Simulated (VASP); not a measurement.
# GaPt (P2_13) in VASP: relaxation of the atoms with PBEsol

Aim: the relaxation of the atoms of GaPt with PBEsol.

Program: VASP 6.6.1. These are calculated values, not measurements. Logs are shortened: lines on timing, memory, paths and dates and some standing lists are left out, and cuts for length are marked.

## Step 1: The cell of the first run

Symmetry: P2_13, No. 198, cubic system. The conventional cell has a = 4.999 Å, b = 4.999 Å, c = 4.999 Å, α = 90.00°, β = 90.00°, γ = 90.00°. Within 3.5 Å of Ga (site symmetry 3) lie 7 Pt at 2.63 to 2.74 Å and 6 Ga at 3.10 Å. Pt (site symmetry 3) has 7 Ga at 2.63 to 2.74 Å and 6 Pt at 3.08 Å within 3.5 Å.

## Step 2: Relaxation of the atoms, PBEsol (volume scaled by 1.06)

INCAR reads:

```
  PREC = Accurate
  ENCUT = 450
  EDIFF = 1E-7
  ISMEAR = 0
  SIGMA = 0.1
  LREAL = F
  LASPH = T
  NELM = 120
  ALGO = Normal
  ISIF = 2
  LWAVE = F
  LCHARG = F
  GGA = PS
  IBRION = 2
  NSW = 50
  EDIFFG = -0.01
  GGA_COMPAT = F
  NELMIN = 4
  KPAR = 4
```

KPOINTS reads:

```
Automatic mesh
0
Gamma
  8 8 8
```

POSCAR reads:

```
GaPt
1.0
    4.9986726954      0.0000000000      0.0000000000
    0.0000000000      4.9986726954      0.0000000000
    0.0000000000      0.0000000000      4.9986726954
Ga Pt
4 4
Direct
    0.0925588346      0.0925588346      0.0925588346
    0.4074411654      0.9074411654      0.5925588346
    0.9074411654      0.5925588346      0.4074411654
    0.5925588346      0.4074411654      0.9074411654
    0.3960617412      0.3960617412      0.3960617412
    0.1039382588      0.6039382588      0.8960617412
    0.6039382588      0.8960617412      0.1039382588
    0.8960617412      0.1039382588      0.6039382588
```

Potentials or basis: VASP PAW PBE potentials, release 64 (Ga_d, Pt).

Launch:

```console
> cat potpaw_PBE.64/Ga_d/POTCAR potpaw_PBE.64/Pt/POTCAR > POTCAR
> mpirun -np 4 vasp_std > vasp.out
```

OUTCAR:

```text
PREC = Accurate
   ENCUT = 450
   EDIFF = 1E-7
   ISMEAR = 0
   LREAL = F
   LASPH = T
   NELM = 120
   ISIF = 2
   GGA = PS
   IBRION = 2
   NSW = 50
   EDIFFG = -0.01
   NELMIN = 4

 ion  position               nearest neighbor table
   1  0.093  0.093  0.093-   5 2.63   6 2.63   7 2.63   8 2.63   6 2.74   8 2.74   7 2.74
   2  0.407  0.907  0.593-   6 2.63   5 2.63   7 2.63   8 2.63   7 2.74   5 2.74   8 2.74
   3  0.907  0.593  0.407-   7 2.63   6 2.63   5 2.63   8 2.63   8 2.74   6 2.74   5 2.74
   4  0.593  0.407  0.907-   8 2.63   6 2.63   7 2.63   5 2.63   6 2.74   5 2.74   7 2.74
   5  0.396  0.396  0.396-   1 2.63   2 2.63   3 2.63   4 2.63   2 2.74   4 2.74   3 2.74   6 3.08
                             7 3.08   8 3.08   6 3.08   7 3.08   8 3.08
   6  0.104  0.604  0.896-   2 2.63   1 2.63   3 2.63   4 2.63   3 2.74   1 2.74   4 2.74   8 3.08
                             5 3.08   5 3.08   8 3.08   7 3.08   7 3.08
   7  0.604  0.896  0.104-   3 2.63   2 2.63   1 2.63   4 2.63   4 2.74   2 2.74   1 2.74   8 3.08
                             5 3.08   8 3.08   5 3.08   6 3.08   6 3.08
   8  0.896  0.104  0.604-   4 2.63   2 2.63   3 2.63   1 2.63   2 2.74   1 2.74   3 2.74   7 3.08
                             5 3.08   7 3.08   6 3.08   6 3.08   5 3.08

  LATTYP: Found a simple cubic cell.
 ALAT       =     4.9986726954

  Lattice vectors:

 A1 = (   4.9986726954,   0.0000000000,   0.0000000000)
 A2 = (   0.0000000000,   4.9986726954,   0.0000000000)
 A3 = (   0.0000000000,   0.0000000000,   4.9986726954)

Analysis of symmetry for initial positions (statically):
=====================================================================
 Subroutine PRICEL returns:
 Original cell was already a primitive cell.

 Routine SETGRP: Setting up the symmetry group for a
 simple cubic supercell.

 Subroutine GETGRP returns: Found 12 space group operations
 (whereof  3 operations were pure point group operations)
 out of a pool of 48 trial point group operations.

The static configuration has the point symmetry C_3 .
 The point group associated with its full space group is T   .

Analysis of symmetry for dynamics (positions and initial velocities):
=====================================================================
 Subroutine PRICEL returns:
 Original cell was already a primitive cell.

 Routine SETGRP: Setting up the symmetry group for a
 simple cubic supercell.

 Subroutine GETGRP returns: Found 12 space group operations
 (whereof  3 operations were pure point group operations)
 out of a pool of 48 trial point group operations.
[... 117 lines left out ...]
   NSW    =     50    number of steps for IOM
   IBRION =      2    ionic relax: 0-MD 1-quasi-New 2-CG
   NFREE  =      1    steps in history (QN), initial steepest desc. (CG)
   ISIF   =      2    stress and relaxation
   ISYM   =      2    0-nonsym 1-usesym 2-fastsym
   POTIM  = 0.5000    time-step for ionic-motion
   TEBEG  =    0.0;   TEEND  =   0.0 temperature during run
   PSTRESS=    0.0 pullay stress
   NELECT =      92.0000    total number of electrons
   NUPDOWN=      -1.0000    fix difference up-down
   EMIN   =  10.00;   EMAX   =-10.00  energy-range for DOS
   EFERMI =   0.00;   METHOD = LEGACY
   ISMEAR =     0;   SIGMA  =   0.10  broadening in eV -4-tet -1-fermi 0-gaus
   EFERMI_NEDOS =   21; number of points for ismear=-14 and -15
   IALGO  =     38    algorithm
   IMIX   =      4    mixing-type and parameters
     AMIX     =   0.40;   BMIX     =  1.00
     AMIX_MAG =   1.60;   BMIX_MAG =  1.00
  volume/ion in A,a.u.               =      15.61       105.36
  Fermi-wavevector in a.u.,A,eV,Ry     =   1.478482  2.793926 29.741102  2.185909
  Thomas-Fermi vector in A             =   2.592758
   LORBIT       =      0    0 simple, 1 ext, 2 COOP (PROOUT), +10 PAW based schemes
   GGA     = PS    functional components
   LHFCALC =     F    Hartree Fock is set to
   AEXX    =    0.0000 exact exchange contribution
   IVDW    =     0    specifies the selected vdW correction
   LEPSILON=     F    determine dielectric tensor
   LRPA    =     F    only Hartree local field effects (RPA)
 conjugate gradient relaxation of ions
 non-spin polarized calculation
 Gauss-broadening in eV      SIGMA  =   0.10
  energy-cutoff  :      450.00
  volume of cell :      124.90
 maximum number of plane-waves:      2800
   NGX = 17   NGY = 17   NGZ = 17

--------------------------------------- Ionic step        1  -------------------------------------------

 number of electron      92.0000037 magnetization

 Free energy of the ion-electron system (eV)
  ---------------------------------------------------
  ext. energy  EPLUGINS =         0.00000000
  ---------------------------------------------------
  free energy    TOTEN  =       -46.32466280 eV

  energy without entropy =      -46.31461070  energy(sigma->0) =      -46.31963675

------------------------ aborting loop because EDIFF is reached ----------------------------------------

  FORCE on cell =-STRESS in cart. coord.  units (eV):
  Direction    XX          YY          ZZ          XY          YZ          ZX
  --------------------------------------------------------------------------------------
  -------------------------------------------------------------------------------------
  Total       -7.6407215     -7.6407215     -7.6407215      0.0000000     -0.0000000      0.0000000
  in kB      -98.0123610    -98.0123610    -98.0123610      0.0000000     -0.0000000      0.0000000
  external PRESSURE =     -98.0123610 kB  Pullay stress =       0.0000000 kB
[... 323 lines left out ...]
--------------------------------------- Ionic step        9  -------------------------------------------

 number of electron      92.0000082 magnetization

 Free energy of the ion-electron system (eV)
  ---------------------------------------------------
  ext. energy  EPLUGINS =         0.00000000
  ---------------------------------------------------
  free energy    TOTEN  =       -46.32891792 eV

  energy without entropy =      -46.31888419  energy(sigma->0) =      -46.32390105

 E-fermi :   8.7874     XC(G=0): -12.7620

 val. band max:        8.7836308757   @ k =   0.1250   0.1250   0.1250
 cond. band min:       8.8580271910   @ k =   0.1250   0.1250   0.1250
 fundamental gap:      0.0743963153
 Fermi energy:         8.7873656130

 k-point     1 :       0.0000    0.0000    0.0000
  band No.  band energies     occupation
      1      -6.0798      2.00000
      2      -6.0798      2.00000
      3      -6.0798      2.00000
      4      -6.0631      2.00000
      5      -6.0631      2.00000
      6      -6.0631      2.00000
[... 1381 lines left out ...]
     54      13.7701      0.00000
     55      14.2107      0.00000

 [... further k-points ...]
[... 5 lines left out ...]
  --------------------------------------------------------------------------------------
  -------------------------------------------------------------------------------------
  Total       -7.2775358     -7.2775358     -7.2775358     -0.0000000      0.0000000      0.0000000
  in kB      -93.3535480    -93.3535480    -93.3535480     -0.0000000      0.0000000      0.0000000
  external PRESSURE =     -93.3535480 kB  Pullay stress =       0.0000000 kB
[... 23 lines left out ...]
  FREE ENERGIE OF THE ION-ELECTRON SYSTEM (eV)
  ---------------------------------------------------
  free  energy   TOTEN  =       -46.3289179208 eV

  energy  without entropy=      -46.3188841869  energy(sigma->0) =      -46.32390105

 reached required accuracy - stopping structural energy minimisation
```

OSZICAR:

```text
N       E                     dE             d eps       ncg     rms          rms(c)
DAV:   1     0.997964668890E+03    0.99796E+03   -0.36612E+04  5479   0.266E+03
DAV:   2     0.127171215972E+03   -0.87079E+03   -0.83691E+03  5214   0.749E+02
DAV:   3    -0.373720080051E+02   -0.16454E+03   -0.15356E+03  5588   0.205E+02
[... 85 lines left out ...]
DAV:   3    -0.463291154417E+02    0.73732E-04   -0.83028E-04  5471   0.145E-01    0.879E-02
DAV:   4    -0.463289197899E+02    0.19565E-03   -0.43187E-04  6901   0.819E-02    0.175E-02
DAV:   5    -0.463289225040E+02   -0.27141E-05   -0.70910E-05  7821   0.352E-02    0.143E-02
DAV:   6    -0.463289187092E+02    0.37949E-05   -0.82156E-06  5735   0.131E-02    0.650E-03
DAV:   7    -0.463289179163E+02    0.79284E-06   -0.30055E-06  5433   0.550E-03    0.915E-04
DAV:   8    -0.463289179208E+02   -0.44565E-08   -0.89622E-08  3217   0.166E-03
   9 F= -.46328918E+02 E0= -.46323901E+02  d E =-.162532E-02
```

CONTCAR:

```text
GaPt
   1.00000000000000
     4.9986726953999998    0.0000000000000000    0.0000000000000000
     0.0000000000000000    4.9986726953999998    0.0000000000000000
     0.0000000000000000    0.0000000000000000    4.9986726953999998
  Ga              Pt
     4     4
Direct
     0.0915642471544073    0.0915642471544073    0.0915642471544073
     0.4084357528455927    0.9084357528455925    0.5915642471544075
     0.9084357528455925    0.5915642471544075    0.4084357528455927
     0.5915642471544075    0.4084357528455927    0.9084357528455925
     0.3922644716806641    0.3922644716806641    0.3922644716806641
     0.1077355283193359    0.6077355283193359    0.8922644716806641
     0.6077355283193359    0.8922644716806641    0.1077355283193359
     0.8922644716806641    0.1077355283193359    0.6077355283193359

  0.00000000E+00  0.00000000E+00  0.00000000E+00
  0.00000000E+00  0.00000000E+00  0.00000000E+00
  0.00000000E+00  0.00000000E+00  0.00000000E+00
  0.00000000E+00  0.00000000E+00  0.00000000E+00
  0.00000000E+00  0.00000000E+00  0.00000000E+00
  0.00000000E+00  0.00000000E+00  0.00000000E+00
  0.00000000E+00  0.00000000E+00  0.00000000E+00
  0.00000000E+00  0.00000000E+00  0.00000000E+00
```

It took 5 min on 4 MPI ranks of Intel Xeon 6975P-C (Granite Rapids), shared host; peak memory 0.33 GiB.

Results:

```
Free energy                  : -46.3289 eV
Energy gained by relaxing    : 0.5 meV/atom
Ionic steps                  : 9
Pressure after relaxing      : -9.3 GPa
Largest force after relaxing : 0.004 eV/Å
Band gap on the k mesh       : zero (band 46 reaches 9.18 eV, above the bottom of band 47 at 8.03 eV)
```

Forces on the atoms (eV/Å):
```
Ga  -0.002 -0.002 -0.002
Ga   0.002  0.002 -0.002
Ga   0.002 -0.002  0.002
Ga  -0.002  0.002  0.002
Pt  -0.001 -0.001 -0.001
Pt   0.001  0.001 -0.001
Pt   0.001 -0.001  0.001
Pt  -0.001  0.001  0.001
```

The path:
```csv
step,energy change (eV),largest force (eV/Å),pressure (GPa)
1,0.0000,0.0519,-9.80
2,-0.0008,0.0485,-9.76
3,-0.0024,0.0392,-9.62
4,-0.0012,0.1050,-9.30
5,-0.0026,0.0391,-9.54
6,-0.0035,0.0259,-9.48
7,-0.0041,0.0104,-9.39
8,-0.0038,0.0312,-9.20
9,-0.0043,0.0039,-9.34
```

Final structure:
```
Ga Pt
1.0
     4.99867    0.00000    0.00000
     0.00000    4.99867    0.00000
     0.00000    0.00000    4.99867
Ga Pt
4 4
Direct
  0.09156 0.09156 0.09156
  0.40844 0.90844 0.59156
  0.90844 0.59156 0.40844
  0.59156 0.40844 0.90844
  0.39226 0.39226 0.39226
  0.10774 0.60774 0.89226
  0.60774 0.89226 0.10774
  0.89226 0.10774 0.60774
```

Caveat: the PAW data sets were made with another functional, which shifts forces and pressure a little; spin-orbit coupling is left out, which moves the levels of the heavy elements.
